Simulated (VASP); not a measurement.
# SiNi2: convergence with the PAW data sets and plane-wave cutoff

Aim: find what the PAW data sets and plane-wave cutoff change for SiNi2, and what they cost. The series runs use PBEsol. The PAW data sets tried: minimal 64: Si Ni; recommended 54: Si Ni; materialsproject 64: Si Ni_pv; gw 64: Si_GW Ni_sv_GW. The plane-wave cutoff tried: ENCUT = 160; ENCUT = 200; ENCUT = 240; ENCUT = 270; ENCUT = 310; ENCUT = 350; ENCUT = 430; ENCUT = 540. The start is a cell from a database of measured crystal structures.

Calculated with VASP 6.6.1; PBEsol, spin-polarised from a ferromagnetic start; plane waves and PAW (Si, Ni), in the first sound run; inputs show where later runs differ.

This is a report of a sequence of runs, with most program output left out.

### 1. Set-up

It takes space group Pnma (No. 62, orthorhombic). The conventional cell has a = 4.990 Å, b = 3.720 Å, c = 7.030 Å, α = 90.00°, β = 90.00°, γ = 90.00°. Nearest to Si lie 10 Ni at 2.28 to 2.71 Å. Ni has 5 Si at 2.34 to 2.57 Å and 6 Ni at 2.53 to 2.62 Å nearest. Nearest to Ni lie 5 Si at 2.28 to 2.71 Å and 8 Ni at 2.53 to 2.71 Å. Farther neighbours are not listed.

### 2. PAW data sets: minimal 64: Si Ni

Data sets differ in which electrons are valence and how hard the partial waves are. PBEsol restores the gradient expansion of exchange and is tuned for the cells of solids.

File INCAR:

```
SYSTEM = SiNi2
PREC = Accurate
ENCUT = 400
EDIFF = 1E-06
NELM = 100
ISMEAR = -1
SIGMA = 0.05
LREAL = .FALSE.
ALGO = Normal
GGA = PS
NBANDS = 71
ISPIN = 2
MAGMOM = 0 0 0 0 1 1 1 1 1 1 1 1
LASPH = .TRUE.
LMAXMIX = 4
LORBIT = 11
LWAVE = .FALSE.
LCHARG = .FALSE.
KPAR = 8
ISIF = 2
```

File POSCAR:

```
SiNi2
1.0
    4.9900000000      0.0000000000      0.0000000000
    0.0000000000      3.7200000000      0.0000000000
    0.0000000000      0.0000000000      7.0300000000
Si Ni
4 8
Direct
    0.2860000000      0.7500000000      0.6140000000
    0.7140000000      0.2500000000      0.3860000000
    0.2140000000      0.2500000000      0.1140000000
    0.7860000000      0.7500000000      0.8860000000
    0.9580000000      0.7500000000      0.2030000000
    0.0420000000      0.2500000000      0.7970000000
    0.5420000000      0.2500000000      0.7030000000
    0.4580000000      0.7500000000      0.2970000000
    0.8250000000      0.7500000000      0.5630000000
    0.1750000000      0.2500000000      0.4370000000
    0.6750000000      0.2500000000      0.0630000000
    0.3250000000      0.7500000000      0.9370000000
```

File KPOINTS:

```
Automatic mesh
0
Gamma
5 6 3
0 0 0
```

PAW data sets: Si and Ni (PBE family, release 64).

On the command line:

```bash
> mpirun -np 8 vasp_std
```

It took 39 s on 8 MPI ranks of AMD EPYC 9R14 (Zen 4), shared host; peak memory 3 GiB; 4.9 min of CPU time.

The moments of the start collapse, so the state is non-magnetic; other starts or orders were not tried. The k-mesh is coarse for a metal. The PAW data sets were made with PBE, which is usual practice but a small mismatch for other functionals.

Numbers from this step:

```yaml
electronic_steps: 17
electrons: 96
bands: 71
irreducible_k_points: 24
symmetry_operations: 8
free_energy_toten: -79.5897 eV
energy_at_zero_smearing: -79.5618 eV
fermi_energy: 11.07 eV
pressure: -4.591 GPa
metallic: yes
```

The spin moment in the PAW sphere vanishes on all atoms.

The series starts at -6.6301 eV an atom and -4.59 GPa, after 17 cycles in 39 s.

### 3. PAW data sets: recommended 54: Si Ni

INCAR is that of step 2.

POSCAR is that of step 2.

KPOINTS is that of step 2.

The projector-augmented-wave data sets are Si and Ni (PBE family, release 54).

On the command line:

```bash
> mpirun -np 8 vasp_std
```

Elapsed: 39 s, on 8 MPI ranks; peak memory 3 GiB; 4.9 min of CPU time.

With 96 valence electrons the pressure is -4.59 GPa, +0.00 GPa from the first of the series, after 17 cycles in 39 s.

### 4. PAW data sets: materialsproject 64: Si Ni pv

This step: PBEsol, spin-polarised from a ferromagnetic start; plane waves and PAW (Si, Ni_pv) (VASP 6.6.1).

INCAR, as its differences from that of step 3:

```diff
@@ -2,3 +2,3 @@
 PREC = Accurate
-ENCUT = 400
+ENCUT = 480
 EDIFF = 1E-06
@@ -10,3 +10,3 @@
 GGA = PS
-NBANDS = 71
+NBANDS = 100
 ISPIN = 2
```

POSCAR is that of step 3.

KPOINTS is that of step 3.

The projector-augmented-wave data sets are Si and Ni_pv (PBE family, release 64).

On the command line:

```bash
> mpirun -np 8 vasp_std
```

Run time: 66 s. Hardware: 8 MPI ranks; peak memory 3.9 GiB.

With 144 valence electrons the pressure is -5.43 GPa, -0.84 GPa from the first of the series, after 16 cycles in 66 s.

### 5. PAW data sets: GW 64: Si GW Ni sv GW

This step: PBEsol, spin-polarised from a ferromagnetic start; plane waves and PAW (Si_GW, Ni_sv_GW) (VASP 6.6.1).

INCAR, as its differences from that of step 4:

```diff
@@ -2,3 +2,3 @@
 PREC = Accurate
-ENCUT = 480
+ENCUT = 510
 EDIFF = 1E-06
@@ -10,3 +10,3 @@
 GGA = PS
-NBANDS = 100
+NBANDS = 110
 ISPIN = 2
```

POSCAR is that of step 4.

KPOINTS is that of step 4.

The projector-augmented-wave data sets are Si_GW and Ni_sv_GW (PBE family, release 64).

On the command line:

```bash
> mpirun -np 8 vasp_std
```

Wall time 2.7 min (8 MPI ranks); peak memory 4.9 GiB; 21 min of CPU time.

With 160 valence electrons the pressure is -6.64 GPa, -2.05 GPa from the first of the series, after 19 cycles in 2.7 min.

### 6. The PAW data sets series as a table

This step: convergence of PBEsol results with the datasets; plane waves and PAW (VASP 6.6.1).

This step runs nothing: it gathers the runs above.

Differences are taken from the run with minimal 64: Si Ni. Results of the series, by row:

| setting | status | pressure (GPa) | largest force difference (meV/Å) | moment (μB) | SCF cycles | wall time (s) |
| --- | --- | --- | --- | --- | --- | --- |
| minimal 64: Si Ni, 400 eV | converged | -4.591 | 0 | 1.00e-4 | 17 | 39 |
| recommended 54: Si Ni, 400 eV | converged | -4.591 | 0 | 1.00e-4 | 17 | 39 |
| materialsproject 64: Si Ni_pv, 480 eV | converged | -5.43 | 7.867 | 7.00e-4 | 16 | 66 |
| gw 64: Si_GW Ni_sv_GW, 510 eV | converged | -6.637 | 8.165 | 0 | 19 | 163 |

### 7. Plane-wave cutoff: ENCUT = 160

This step: PBEsol, spin-polarised from a ferromagnetic start; plane waves and PAW (Si, Ni) (VASP 6.6.1).

The basis grows with ENCUT, and energy and stress both move with it.

INCAR, as its differences from that of step 5:

```diff
@@ -2,3 +2,3 @@
 PREC = Accurate
-ENCUT = 510
+ENCUT = 160
 EDIFF = 1E-06
@@ -10,3 +10,3 @@
 GGA = PS
-NBANDS = 110
+NBANDS = 71
 ISPIN = 2
```

POSCAR is that of step 5.

KPOINTS is that of step 5.

The projector-augmented-wave data sets are Si and Ni (PBE family, release 64).

On the command line:

```bash
> mpirun -np 8 vasp_std
```

Elapsed: 12 s, on 8 MPI ranks; peak memory 1.4 GiB.

This step gave:

* electronic steps: 16
* electrons: 96
* bands: 71
* free energy (TOTEN): -54.1447 eV
* energy at zero smearing: -54.1181 eV
* Fermi energy: 10.49 eV
* pressure: -333.8 GPa

The series starts at -4.5098 eV an atom and -333.81 GPa, after 16 cycles in 12 s.

### 8. Plane-wave cutoff: ENCUT = 200

INCAR, as its differences from that of step 7:

```diff
@@ -2,3 +2,3 @@
 PREC = Accurate
-ENCUT = 160
+ENCUT = 200
 EDIFF = 1E-06
```

POSCAR is that of step 7.

KPOINTS is that of step 7.

On the command line:

```bash
> mpirun -np 8 vasp_std
```

Wall time 13 s (8 MPI ranks); peak memory 1.5 GiB; 95 s of CPU time.

Against the run before the energy moves by -1854.49 meV an atom and the pressure by +253.90 GPa, after 15 cycles in 13 s.

### 9. Plane-wave cutoff: ENCUT = 240

INCAR, as its differences from that of step 8:

```diff
@@ -2,3 +2,3 @@
 PREC = Accurate
-ENCUT = 200
+ENCUT = 240
 EDIFF = 1E-06
```

POSCAR is that of step 8.

KPOINTS is that of step 8.

On the command line:

```bash
> mpirun -np 8 vasp_std
```

It took 18 s on 8 MPI ranks; peak memory 1.8 GiB; 2.2 min of CPU time.

Against the run before the energy moves by -228.01 meV an atom and the pressure by +61.71 GPa, after 15 cycles in 18 s.

### 10. Plane-wave cutoff: ENCUT = 270

INCAR, as its differences from that of step 9:

```diff
@@ -2,3 +2,3 @@
 PREC = Accurate
-ENCUT = 240
+ENCUT = 270
 EDIFF = 1E-06
```

POSCAR is that of step 9.

KPOINTS is that of step 9.

On the command line:

```bash
> mpirun -np 8 vasp_std
```

It took 21 s on 8 MPI ranks; peak memory 2 GiB; 2.6 min of CPU time.

Against the run before the energy moves by -31.07 meV an atom and the pressure by +11.33 GPa, after 16 cycles in 21 s.

### 11. Plane-wave cutoff: ENCUT = 310

INCAR, as its differences from that of step 10:

```diff
@@ -2,3 +2,3 @@
 PREC = Accurate
-ENCUT = 270
+ENCUT = 310
 EDIFF = 1E-06
```

POSCAR is that of step 10.

KPOINTS is that of step 10.

On the command line:

```bash
> mpirun -np 8 vasp_std
```

Wall time 27 s (8 MPI ranks); peak memory 2.3 GiB.

Against the run before the energy moves by -9.53 meV an atom and the pressure by +2.62 GPa, after 16 cycles in 27 s.

### 12. Plane-wave cutoff: ENCUT = 350

INCAR, as its differences from that of step 11:

```diff
@@ -2,3 +2,3 @@
 PREC = Accurate
-ENCUT = 310
+ENCUT = 350
 EDIFF = 1E-06
```

POSCAR is that of step 11.

KPOINTS is that of step 11.

On the command line:

```bash
> mpirun -np 8 vasp_std
```

Elapsed: 33 s, on 8 MPI ranks; peak memory 2.5 GiB.

Against the run before the energy moves by +0.99 meV an atom and the pressure by -0.34 GPa, after 17 cycles in 33 s.

### 13. Plane-wave cutoff: ENCUT = 430

INCAR, as its differences from that of step 12:

```diff
@@ -2,3 +2,3 @@
 PREC = Accurate
-ENCUT = 350
+ENCUT = 430
 EDIFF = 1E-06
```

POSCAR is that of step 12.

KPOINTS is that of step 12.

On the command line:

```bash
> mpirun -np 8 vasp_std
```

It took 46 s on 8 MPI ranks; peak memory 3 GiB.

Against the run before the energy moves by +2.43 meV an atom and the pressure by +0.18 GPa, after 17 cycles in 46 s.

### 14. Plane-wave cutoff: ENCUT = 540

INCAR, as its differences from that of step 13:

```diff
@@ -2,3 +2,3 @@
 PREC = Accurate
-ENCUT = 430
+ENCUT = 540
 EDIFF = 1E-06
```

POSCAR is that of step 13.

KPOINTS is that of step 13.

On the command line:

```bash
> mpirun -np 8 vasp_std
```

Run time: 60 s. Hardware: 8 MPI ranks; peak memory 3.8 GiB.

Against the run before the energy moves by +0.10 meV an atom and the pressure by +0.23 GPa, after 17 cycles in 60 s.

### 15. The plane-wave cutoff series as a table

This step: convergence of PBEsol results with the cutoff; plane waves and PAW (VASP 6.6.1).

No new run; the numbers come from the runs before.

Differences are taken from the run with ENCUT = 540. Results of the series, by row:

| setting | status | energy less the reference (meV/atom) | pressure (GPa) | largest force difference (meV/Å) | moment (μB) | SCF cycles | wall time (s) |
| --- | --- | --- | --- | --- | --- | --- | --- |
| ENCUT = 160 | converged | 2120 | -333.8 | 761.2 | -3.00e-4 | 16 | 11.8 |
| ENCUT = 200 | converged | 265.1 | -79.9 | 110 | 0.001 | 15 | 12.8 |
| ENCUT = 240 | converged | 37.07 | -18.19 | 26.93 | 0.0029 | 15 | 18 |
| ENCUT = 270 | converged | 6.006 | -6.868 | 8.996 | 7.00e-4 | 16 | 21 |
| ENCUT = 310 | converged | -3.529 | -4.243 | 2.354 | 0.0011 | 16 | 27 |
| ENCUT = 350 | converged | -2.535 | -4.58 | 2.146 | 1.00e-4 | 17 | 33 |
| ENCUT = 430 | converged | -0.1027 | -4.403 | 0.536 | 1.00e-4 | 17 | 46 |
| ENCUT = 540 | converged | 0 | -4.176 | 0 | 1.00e-4 | 17 | 60 |

### 16. Results

* spread of the pressure over the PAW data sets: 2.05 GPa
* plane-wave cutoff from which the energy stays within 10 meV/atom of the reference: ENCUT = 270
* plane-wave cutoff from which the energy stays within 1 meV/atom of the reference: ENCUT = 430
* plane-wave cutoff from which the pressure stays within 0.2 GPa of the reference: none before the reference itself
* spread of the pressure over the plane-wave cutoff: 330 GPa
* spread of the energy over the plane-wave cutoff: 2123 meV/atom

In words: The choice of data set moves the pressure between -6.64 GPa (gw 64: Si_GW Ni_sv_GW) and -4.59 GPa (minimal 64: Si Ni); the cutoffs differ too (400, 480 and 510 eV). From ENCUT = 430 on, the energy stays within 1 meV an atom of the reference, at 77 % of its time. The pressure doesn't settle within 0.2 GPa before the reference. These cutoffs are 0.6 to 2 times the default of the data sets, about 270 eV; at the default the run is off by +6.0 meV an atom, -2.69 GPa, 9.0 meV/Å in forces, and at 1.3 times by -2.5 meV an atom, -0.40 GPa, 2.1 meV/Å in forces. Energy differences between like cells converge faster than these totals. Differences are taken from the run with ENCUT = 540, which is itself not the exact limit. Data sets differ in their zero of energy, so energies are not compared. The runs at ENCUT = 160; ENCUT = 200; ENCUT = 240; ENCUT = 270 are over 30 meV an atom or 2 GPa off and describe the material poorly.

[Lines on the potential files, build, host, timing and source positions are cut from VASP's logs without a mark.]

[Logs are printed without paths, hosts, clocks, repeated set-up lines and the standing remarks that a program may print on its own settings, such as how far it seeks lower states.]

[Hosts, paths, dates, database ids (printed as entryN), source tags and the programs' standing remarks are cut or masked in the printed files.]

[A measured line is paired with the nearest computed mode of its activity, which favours agreement.]

[In band tables of VASP the shares of atoms and orbitals are scaled to a sum of 1 inside the atoms' spheres.]
